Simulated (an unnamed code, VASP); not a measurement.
**SnAs: VASP beside the unnamed code**

Aim: how closely do two programs agree when they are given the same cell, functional and k mesh? The cell is taken from a series of VASP runs on this material, whose earlier steps may have relaxed, scaled or displaced it; both programs get it as it stands.

Main program and level: unnamed code; plane waves, with VASP 6.6.1 beside it; zone-centre phonons at PBEsol and zone-centre phonons at r2SCAN.

## Step 1: The structure

It takes space group Fm-3m (No. 225, cubic). Conventional cell: a = 5.715 Å, b = 5.715 Å, c = 5.715 Å, α = 90.00°, β = 90.00°, γ = 90.00°. Nearest to Sn lie 6 As at 2.86 Å. As has 6 Sn at 2.86 Å nearest. Farther neighbours are not listed.

## Step 2: unnamed code: zone-centre phonons, PBEsol

The unnamed code runs on its default PAW (the set named soft_2) files.

Second derivatives magnify differences that forces hide, and they need a tight electronic threshold.

input.yaml

```yaml
crystal:
  lattice:
    - [0.0, 2.8577029192, 2.8577029192]
    - [2.8577029192, 0.0, 2.8577029192]
    - [2.8577029192, 2.8577029192, 0.0]
  atoms:
    - { symbol: Sn, position: [0.0, 0.0, 0.0] }
    - { symbol: As, position: [0.5, 0.5, 0.5] }
hamiltonian:
  xc: pbesol
  pseudopotentials: { kind: paw }
kpoints:
  mp_grid: { grid: [12, 12, 12] }
scf:
  occupations: { method: methfessel_paxton, width: 0.15 }
phonons:
  method: dfpt
  qpoints: [[0, 0, 0]]
```

The run is started by

```bash
$ dft run input.yaml --threads 4 --pin off --max-ram 9216MiB --backend cpu --events-out ev --progress --plain --runs-dir out
```

Numbers of over 12 decimals in the logs are rounded to 6 here.

The program printed:

```text
Engine: dft, aarch64-unknown-linux-gnu
Pseudopotentials: kind: paw
Pseudopotential: Sn, paw, valence charge 14, recommended cutoff 420 eV (normal), Sn.paw
Pseudopotential: As, paw, valence charge 15, recommended cutoff 420 eV (normal), As.paw
Functional definition: PBEsol
  exchange = pbesol_x
  correlation = pbesol_c
Crystal: 2 atoms, lattice volume = 46.675 Å³
Basis set: ecut = 420 eV, 941 PW (Γ), exchange–correlation on 60×60×60 points (8 copies of the dense FFT grid, shifted against one another)
Bands: 19, of which v1, the nominal top of the filled ones, is band 15 counted from 1 (14 counted from 0)
Symmetry: 48 space group operations
k-points: 163 of 1728 (irreducible under 8 space group operations, time reversal used)
Non-local potential: Sn, projectors of the file, l = 0: 2, l = 1: 2, l = 2: 2, l = 3: 2
Non-local potential: As, projectors of the file, l = 0: 2, l = 1: 2, l = 2: 3, l = 3: 1
PAW form: soft (Blöchl's): semilocal exchange-correlation on the pseudo side does not see the compensation charge
PAW frozen core: Sn, regenerated for the run's functional, and the local potential with it (the file was generated under x = pbe(κ = 0.804, μ = 0.219515), c = pbe(β = 0.066725))
PAW frozen core: As, regenerated for the run's functional, and the local potential with it (the file was generated under x = pbe(κ = 0.804, μ = 0.219515), c = pbe(β = 0.066725))
PAW one-centre angular grid: Sn, 590 points (default); XC on 64 Gauss nodes
PAW one-centre angular grid: As, 590 points (default); XC on 64 Gauss nodes
Initial density: superposition of atomic densities (neutral atoms: chi_scale 0, normalization atom), corrected by the library's trained network
Initial wavefunctions: pseudopotential atomic-orbital guess
Functional: x = pbesol(κ = 0.804, μ = 0.123457), c = pbesol(β = 0.046)
SCF iter   1: F=—  HF=-10762.990738 eV  |F-HF|=—  |Δ(HF+E_count)|=         —  Δρ=2.84e-3  dr2=5.34e-3  ethr=1.77e-3  ⟨swp⟩=5.2  Hψ=14483  notcnv=0
preconditioner: auto → none  [insulator: Δε(μ)=0.130 eV  Ē_g=18.322 eV  σ=0.150 eV  W_gap=0.65  n_scr=14 (ndim 8)  ℏωp=23.7 eV  f_vac=0.000  D(μ)=0.36/eV (n_scr^D=0)  ε∞_Penn≈2.7]
SCF iter   2: F=—  HF=-10762.987592 eV  |F-HF|=—  |Δ(HF+E_count)|=   3.15e-3  S|Δr|=    0.00e0  Δρ=1.03e-3  dr2=3.94e-4  ethr=1.84e-5  ⟨swp⟩=2.8  Hψ=6093  notcnv=0
SCF iter   3: F=—  HF=-10762.987462 eV  |F-HF|=—  |Δ(HF+E_count)|=   1.30e-4  S|Δr|=    0.00e0  Δρ=3.70e-4  dr2=6.59e-5  ethr=1.36e-6  ⟨swp⟩=2.5  Hψ=5195  notcnv=0
SCF iter   4: F=—  HF=-10762.987467 eV  |F-HF|=—  |Δ(HF+E_count)|=   5.30e-6  S|Δr|=    0.00e0  Δρ=1.41e-4  dr2=4.96e-6  ethr=2.27e-7  ⟨swp⟩=2.0  Hψ=3530  notcnv=0
SCF iter   5: F=—  HF=-10762.987467 eV  |F-HF|=—  |Δ(HF+E_count)|=   8.80e-8  S|Δr|=    0.00e0  Δρ=2.14e-5  dr2=1.41e-7  ethr=1.71e-8  ⟨swp⟩=2.0  Hψ=4444  notcnv=0
SCF iter   6: F=—  HF=-10762.987468 eV  |F-HF|=—  |Δ(HF+E_count)|=   1.11e-6  S|Δr|=    0.00e0  Δρ=3.88e-6  dr2=4.21e-9  ethr=4.87e-10  ⟨swp⟩=2.0  Hψ=5339  notcnv=0
SCF iter   7: F=—  HF=-10762.987468 eV  |F-HF|=—  |Δ(HF+E_count)|=  2.24e-10  S|Δr|=    0.00e0  Δρ=2.14e-6  dr2=1.54e-9  ethr=1.45e-11  ⟨swp⟩=2.0  Hψ=4655  notcnv=0
SCF iter   8: F=—  HF=-10762.987468 eV  |F-HF|=—  |Δ(HF+E_count)|=  9.95e-10  S|Δr|=    0.00e0  Δρ=5.47e-7  dr2=1.08e-10  ethr=5.31e-12  ⟨swp⟩=2.0  Hψ=4440  notcnv=0
SCF iter   9: F=-10762.987468 eV  HF=-10762.987468 eV  |F-HF|=1.82e-12  |Δ(HF+E_count)|=  6.55e-11  S|Δr|=    0.00e0  Δρ=7.66e-8  dr2=1.89e-12  ethr=1.00e-12  ⟨swp⟩=6.3  Hψ=13214  notcnv=0
SCF 1 converged in 9 iterations: F = -10762.987468 eV  dr2 = 1.89e-12
  greatest PAW one-centre occupation: 0.999 electrons in one spin orbital (limit 2), on the As atom at site 1 (counted from 0), in its partial waves of l = 2
DFPT response loops at Γ: preconditioner auto → Kerker (q_TF=auto, 2.520 Å⁻¹) (partly filled bands, converged f_vac=0.000); β = 1.00, the filter's whole step (`scf.mixing.beta` (0.50) is not read by the response loops under this deck's `scf.mixing.preconditioner`; to damp them name `kerker` or `kerker_dos`, under which they read `scf.mixing.beta`, and type it under 1.00, their step now; both keys bind the ground state too); Broyden in place of MSR1
SCF converged after 9 iterations
Stability not checked: this state was not tested for a lower state beside it, because cold or Methfessel-Paxton smearing, or corrected tetrahedra, fill the levels in a way that the test cannot read (fill_not_monotonic; see scf.lower_state_search)
Free energy (F): -10762.987468 eV
Harris-Foulkes:  -10762.987468 eV  (|F-HF|=1.82e-12)
Internal energy: -10762.988039 eV  (E = F + TS)
E sigma→0 (E₀):  -10762.987611 eV
Entropy (-TS):   0.000571 eV (0.285 meV/atom)
Fermi energy:    11.051561 eV
--- Per-component energies (eV) ---
  E_band       = -299.504137
  E_kinetic    = 290.484360
  E_local      = -2471.798100  (includes V_loc(G=0)·N_el)
  E_nonlocal   = -698.794844
  E_hartree    = 1440.396489
  E_xc         = -458.389199
  E_vxc        = -176.756301  (∫ρ·V_xc dr)
  E_paw        = -5858.029174  (= ΣΔE_a)
  E_vpaw       = -123.432177  (= ΣTr[D̂ρ^β])
  E_aug_tail   = 0.000009  (compensation charges beyond the density's cutoff)
  E_ewald      = -3008.108849
  E_core_change = 1.251268  (= ΣΔE_core)
  E_smearing   = 0.000571  (= −TS)
  E_closure    = 0.000000  (closes the sum)
  Σ components = -10762.987468   (vs F -10762.987468, Δ=0.00e0)
--- Band table (eV; the first three rows and the last of 163) ---
  k-point 0: bands = [... 11 lower, 8.3481, 9.9173, 9.9173, 9.9173, 16.4958, 16.4958, 16.4958, 17.0202]
  k-point 1: bands = [... 11 lower, 7.6221, 9.9260, 9.9260, 10.4800, 15.9358, 15.9491, 15.9491, 17.0352]
  k-point 2: bands = [... 11 lower, 6.3849, 9.9602, 9.9602, 11.2062, 14.9673, 14.9673, 15.1212, 17.0738]
  k-point 162: bands = [... 11 lower, 3.9210, 6.1462, 6.1462, 11.9252, 13.1771, 16.9663, 16.9663, 19.8722]
--- Phonons (Γ-DFPT): 2 representative perturbations + reference, on 163 of 1728 k-points (Σ response iterations 6) ---
  k mesh reduced under 8 symmetry operations, with k and −k counted as one. Each operation leaves every solved perturbation unchanged. A smaller set is not used because it would not reduce the number of displacements times k-points to solve
  ASR residual: 1.269e-4 → 0.000e0 eV/Å²; symmetrization residual: 2.447e-6 eV/Å²
  ASR residual per site (eV/Å²): 1.27e-4 1.43e-5
  Γ frequencies (cm⁻¹): 0.00 0.00 0.00 93.21 93.21 93.21
  non-analytic LO–TO correction: not included (Born effective charges unavailable; polar crystals: no LO–TO splitting at Γ)
--- Phonons (arbitrary-q DFPT): 1 explicit q-point ---
  q = [0, 0, 0] (of the zone-centre solve; hermiticity 3.34e-6, symmetrization 2.43e-12): -0.00 -0.00 -0.00 93.21 93.21 93.21
  sum rule: each row above includes the acoustic sum rule's correction from the zone centre's row sums; it moved no ω² by more than (0.54 cm⁻¹)²
```

The job ended after 13 s (4 threads of Arm Neoverse V1, shared host; peak memory 0.74 GiB; 46 s of CPU time).

## Step 3: VASP: zone-centre phonons, PBEsol

The same cell, functional, mesh and smearing now go to VASP, with its own data sets and cutoff.

Lines of VASP's logs that name or quote its potential files are left out.

INCAR

```
SYSTEM = SnAs
PREC = Accurate
ENCUT = 450
EDIFF = 1E-08
NELM = 100
ISMEAR = 1
SIGMA = 0.15
LREAL = .FALSE.
ALGO = Normal
GGA = PS
NBANDS = 15
LORBIT = 11
LWAVE = .FALSE.
LCHARG = .FALSE.
KPAR = 2
IBRION = 8
ISIF = 2
```

POSCAR

```
SnAs
1.0
    0.0000000000      2.8577029192      2.8577029192
    2.8577029192      0.0000000000      2.8577029192
    2.8577029192      2.8577029192      0.0000000000
Sn As
1 1
Direct
    0.0000000000      0.0000000000      0.0000000000
    0.5000000000      0.5000000000      0.5000000000
```

KPOINTS

```
Automatic mesh
0
Gamma
12 12 12
0 0 0
```

PAW data sets: Sn_d and As (PBE family, release 64).

The run is started by

```bash
$ mpirun -np 2 vasp_std
```

The program printed:

```text
[banner, memory and clock lines left out]
running    2 mpi-ranks, on    1 nodes
 distrk:  each k-point on    1 cores,    2 groups
 distr:  one band on    1 cores,    1 groups

 POSCAR found type information on POSCAR SnAs
 POSCAR found :  2 types and       2 ions
|                                                                             |
|               ----> ADVICE to this user running VASP <----                  |
|                                                                             |
|     You enforced a specific xc type in the INCAR file but a different       |
|     [... a line on the potential file left out ...]
|     I HOPE YOU KNOW WHAT YOU ARE DOING!                                     |
|                                                                             |

 LDA part: xc-table for (Slater+PW92), standard interpolation
 POSCAR, INCAR and KPOINTS ok, starting setup
 FFT: planning ... GRIDC
 FFT: planning ... GRID_SOFT
 FFT: planning ... GRID
 WAVECAR not read
 entering main loop
       N       E                     dE             d eps       ncg     rms          rms(c)
DAV:   1     0.111677766712E+03    0.11168E+03   -0.85386E+03  2195   0.143E+03
DAV:   2    -0.712077273854E+00   -0.11239E+03   -0.10942E+03  2307   0.355E+02
DAV:   3    -0.946165563325E+01   -0.87496E+01   -0.86672E+01  2769   0.863E+01
DAV:   4    -0.965649900184E+01   -0.19484E+00   -0.19481E+00  2441   0.140E+01
DAV:   5    -0.966285529607E+01   -0.63563E-02   -0.63562E-02  3154   0.241E+00    0.274E+00
DAV:   6    -0.956062262040E+01    0.10223E+00   -0.19251E-01  3272   0.485E+00    0.161E+00
DAV:   7    -0.955153370572E+01    0.90889E-02   -0.46796E-02  2865   0.180E+00    0.528E-01
DAV:   8    -0.955052764472E+01    0.10061E-02   -0.39551E-03  2741   0.714E-01    0.650E-02
DAV:   9    -0.955052396870E+01    0.36760E-05   -0.30916E-04  2906   0.210E-01    0.567E-02
DAV:  10    -0.955052376893E+01    0.19977E-06   -0.24262E-05  2588   0.360E-02    0.338E-02
DAV:  11    -0.955052160389E+01    0.21650E-05   -0.88220E-06  3287   0.301E-02    0.505E-03
DAV:  12    -0.955052128564E+01    0.31825E-06   -0.93881E-07  2790   0.961E-03    0.306E-03
DAV:  13    -0.955052125734E+01    0.28299E-07   -0.17327E-08  2136   0.122E-03    0.209E-03
DAV:  14    -0.955052124496E+01    0.12381E-07   -0.71312E-08  2788   0.307E-03    0.252E-04
DAV:  15    -0.955052124976E+01   -0.47999E-08   -0.49451E-09  1430   0.595E-04
   1 F= -.95505212E+01 E0= -.95507128E+01  d E =0.574532E-03
 Linear response reoptimize wavefunctions to high precision
DAV:   1    -0.955052125786E+01   -0.81013E-08   -0.33215E-10  1563   0.197E-04
DAV:   2    -0.955052125784E+01    0.16826E-10   -0.59240E-11  1423   0.872E-05
 Linear response DOF=           2
 Linear response progress:
  Degree of freedom:   1/  2
       N       E                     dE             d eps       ncg     rms          rms(c)
RMM:   1    -0.211816887765E+00   -0.21182E+00    0.54146E-01  5917   0.120E+01
RMM:   2    -0.217596263751E+00   -0.57794E-02   -0.11597E-02  8610   0.951E-01    0.538E-02
RMM:   3    -0.217607615732E+00   -0.11352E-04   -0.91601E-04  9175   0.253E-01    0.281E-02
RMM:   4    -0.217469172687E+00    0.13844E-03   -0.61483E-05  9470   0.698E-02    0.974E-03
RMM:   5    -0.217429946663E+00    0.39226E-04   -0.89608E-06  9444   0.229E-02    0.266E-03
RMM:   6    -0.217429362696E+00    0.58397E-06   -0.15917E-06  9711   0.736E-03    0.118E-03
RMM:   7    -0.217429499248E+00   -0.13655E-06   -0.45036E-07  9714   0.282E-03    0.582E-04
RMM:   8    -0.217427938060E+00    0.15612E-05    0.10372E-06  9473   0.118E-03    0.385E-05
RMM:   9    -0.217427379239E+00    0.55882E-06    0.11993E-06 10042   0.555E-04    0.387E-05
RMM:  10    -0.217427379846E+00   -0.60686E-09    0.10255E-06 10416   0.268E-04    0.438E-05
RMM:  11    -0.217427350773E+00    0.29073E-07    0.54825E-07  9998   0.139E-04    0.386E-05
 first order change of Fermi-energy  -0.35686E-03
 force on displaced ion       1 direction 1 :  -1.522   0.000   0.000
 Linear response progress:
  Degree of freedom:   2/  2
       N       E                     dE             d eps       ncg     rms          rms(c)
RMM:   1    -0.422295932804E-01   -0.42230E-01    0.75287E-02 10196   0.101E+00
RMM:   2    -0.430596403964E-01   -0.83005E-03   -0.16076E-03  8903   0.216E-01    0.610E-02
RMM:   3    -0.432017357828E-01   -0.14210E-03   -0.13202E-04  9225   0.601E-02    0.337E-02
RMM:   4    -0.434273840605E-01   -0.22565E-03   -0.25681E-05  9112   0.316E-02    0.572E-03
RMM:   5    -0.434636359033E-01   -0.36252E-04   -0.17290E-06  9199   0.907E-03    0.231E-03
RMM:   6    -0.434517123822E-01    0.11924E-04   -0.94920E-08  9288   0.232E-03    0.996E-04
RMM:   7    -0.434483792528E-01    0.33331E-05   -0.38677E-09  9296   0.651E-04    0.510E-05
RMM:   8    -0.434484652037E-01   -0.85951E-07    0.12174E-08  9772   0.161E-04    0.238E-05
RMM:   9    -0.434484094151E-01    0.55789E-07    0.15160E-07  9760   0.557E-05    0.748E-06
RMM:  10    -0.434484160082E-01   -0.65931E-08   -0.62426E-08 10089   0.148E-05    0.324E-06
 first order change of Fermi-energy   0.74017E-03
 force on displaced ion       2 direction 1 :  -1.503   0.000   0.000
 Linear response finished
```

From OUTCAR (step 3):

```text
ion  position               nearest neighbor table
   1  0.000  0.000  0.000-   2 2.86   2 2.86   2 2.86   2 2.86   2 2.86   2 2.86
   2  0.500  0.500  0.500-   1 2.86   1 2.86   1 2.86   1 2.86   1 2.86   1 2.86

  LATTYP: Found a face centered cubic cell.
 ALAT       =     5.7154058384

 Subroutine GETGRP returns: Found 48 space group operations
 (whereof 48 operations were pure point group operations)

The static configuration has the point symmetry O_h .

 Found     72 irreducible k-points:

   k-points           NKPTS =     72   k-points in BZ     NKDIM =     72   number of bands    NBANDS=     15

   dimension x,y,z NGX =    28 NGY =   28 NGZ =   28
   dimension x,y,z NGXF=    56 NGYF=   56 NGZF=   56

   ENCUT  =  450.0 eV  33.07 Ry    5.75 a.u.   6.99  6.99  6.99*2*pi/ulx,y,z

   NELECT =      19.0000    total number of electrons

 k-points in reciprocal lattice and weights: Automatic mesh
   0.00000000  0.00000000  0.00000000       0.001
   0.08333333  0.00000000  0.00000000       0.005
   0.16666667  0.00000000  0.00000000       0.005
   0.25000000  0.00000000  0.00000000       0.005
   0.33333333  0.00000000  0.00000000       0.005
   0.41666667  0.00000000  0.00000000       0.005
   0.50000000  0.00000000  0.00000000       0.002
   0.08333333  0.08333333  0.00000000       0.003
   0.16666667  0.08333333  0.00000000       0.014
[...]
-0.33333333  0.50000000  0.16666667       0.007
  -0.25000000  0.50000000  0.25000000       0.003

 average (electrostatic) potential at core
       1 -99.9063       2 -47.4371

  Total       -0.0006220     -0.0006220     -0.0006220      0.0000000      0.0000000     -0.0000000
  in kB       -0.0213494     -0.0213494     -0.0213494      0.0000000      0.0000000     -0.0000000
  external PRESSURE =      -0.0213494 kB  Pullay stress =       0.0000000 kB

  energy-cutoff  :      450.00
  volume of cell :       46.67
      direct lattice vectors                 reciprocal lattice vectors
     0.000000000  2.857702919  2.857702919    -0.174965703  0.174965703  0.174965703
     2.857702919  0.000000000  2.857702919     0.174965703 -0.174965703  0.174965703
     2.857702919  2.857702919  0.000000000     0.174965703  0.174965703 -0.174965703

 POSITION                                       TOTAL-FORCE (eV/Angst)
 -----------------------------------------------------------------------------------
      0.00000      0.00000      0.00000        -0.000000      0.000000     -0.000000
      2.85770      2.85770      2.85770         0.000000     -0.000000      0.000000
 -----------------------------------------------------------------------------------
    total drift:                               -0.000000      0.000000      0.000000

 Eigenvectors and eigenvalues of the dynamical matrix
 ----------------------------------------------------

   1 f  =    2.835008 THz    17.812880 2PiTHz   94.565682 cm-1    11.724645 meV
             X         Y         Z           dx          dy          dz
      0.000000  0.000000  0.000000    -0.624337    0.000000    0.000000
      2.857703  2.857703  2.857703     0.781155    0.000000    0.000000

   2 f  =    2.835008 THz    17.812880 2PiTHz   94.565682 cm-1    11.724645 meV
             X         Y         Z           dx          dy          dz
      0.000000  0.000000  0.000000     0.000000    0.624337    0.000000
      2.857703  2.857703  2.857703     0.000000   -0.781155    0.000000

   3 f  =    2.835008 THz    17.812880 2PiTHz   94.565682 cm-1    11.724645 meV
             X         Y         Z           dx          dy          dz
      0.000000  0.000000  0.000000     0.000000    0.000000   -0.624337
      2.857703  2.857703  2.857703     0.000000    0.000000    0.781155

   4 f/i=    0.008339 THz     0.052397 2PiTHz    0.278165 cm-1     0.034488 meV
             X         Y         Z           dx          dy          dz
      0.000000  0.000000  0.000000     0.000000   -0.781155    0.000000
      2.857703  2.857703  2.857703     0.000000   -0.624337    0.000000

   5 f/i=    0.008339 THz     0.052397 2PiTHz    0.278165 cm-1     0.034488 meV
             X         Y         Z           dx          dy          dz
      0.000000  0.000000  0.000000    -0.781155    0.000000    0.000000
      2.857703  2.857703  2.857703    -0.624337    0.000000    0.000000

   6 f/i=    0.008339 THz     0.052397 2PiTHz    0.278165 cm-1     0.034488 meV
             X         Y         Z           dx          dy          dz
      0.000000  0.000000  0.000000     0.000000    0.000000    0.781155
      2.857703  2.857703  2.857703     0.000000    0.000000    0.624337

 ELASTIC MODULI CONTR FROM IONIC RELAXATION (kBar)
 Direction    XX          YY          ZZ          XY          YZ          ZX
 --------------------------------------------------------------------------------
 XX           0.0000      0.0000      0.0000      0.0000      0.0000      0.0000
 YY           0.0000      0.0000      0.0000      0.0000      0.0000      0.0000
 ZZ           0.0000      0.0000      0.0000      0.0000      0.0000      0.0000
 XY           0.0000      0.0000      0.0000      0.0000      0.0000      0.0000
 YZ           0.0000      0.0000      0.0000      0.0000      0.0000      0.0000
 ZX           0.0000      0.0000      0.0000      0.0000      0.0000      0.0000
 --------------------------------------------------------------------------------
```

This run has no spin polarisation. Its electron count is odd, so without a moment it is a metal by construction.

## Step 4: Comparison

Known differences besides the potentials themselves: the data sets hold 29 valence electrons in the unnamed code (default PAW (the set named soft_2) files) and 19 in VASP; the cutoff is 420 eV in the unnamed code and 450 eV in VASP; the unnamed code makes its cores anew for this functional, VASP keeps those of its PBE data sets; VASP leaves aspherical gradient terms in its spheres out (LASPH is not set), the unnamed code keeps them. Total energies have different zeros and are not compared.

Compared:

| quantity | unnamed code | VASP | difference |
| --- | --- | --- | --- |
| optical mode 1 to 3 (cm⁻¹) | 93.2 | 94.6 | -1.43 % |

Modes are paired by rising frequency and degeneracy, not by their patterns, so a pair may still set unlike modes beside each other.

[end of part 1 of 2]

[Lines on the potential files, build, host, timing and source positions are cut from VASP's logs without a mark.]

[Logs are printed without paths, hosts, clocks, repeated set-up lines and the standing remarks that a program may print on its own settings, such as how far it seeks lower states.]

[Hosts, paths, dates, database ids (printed as entryN), source tags and the programs' standing remarks are cut or masked in the printed files.]
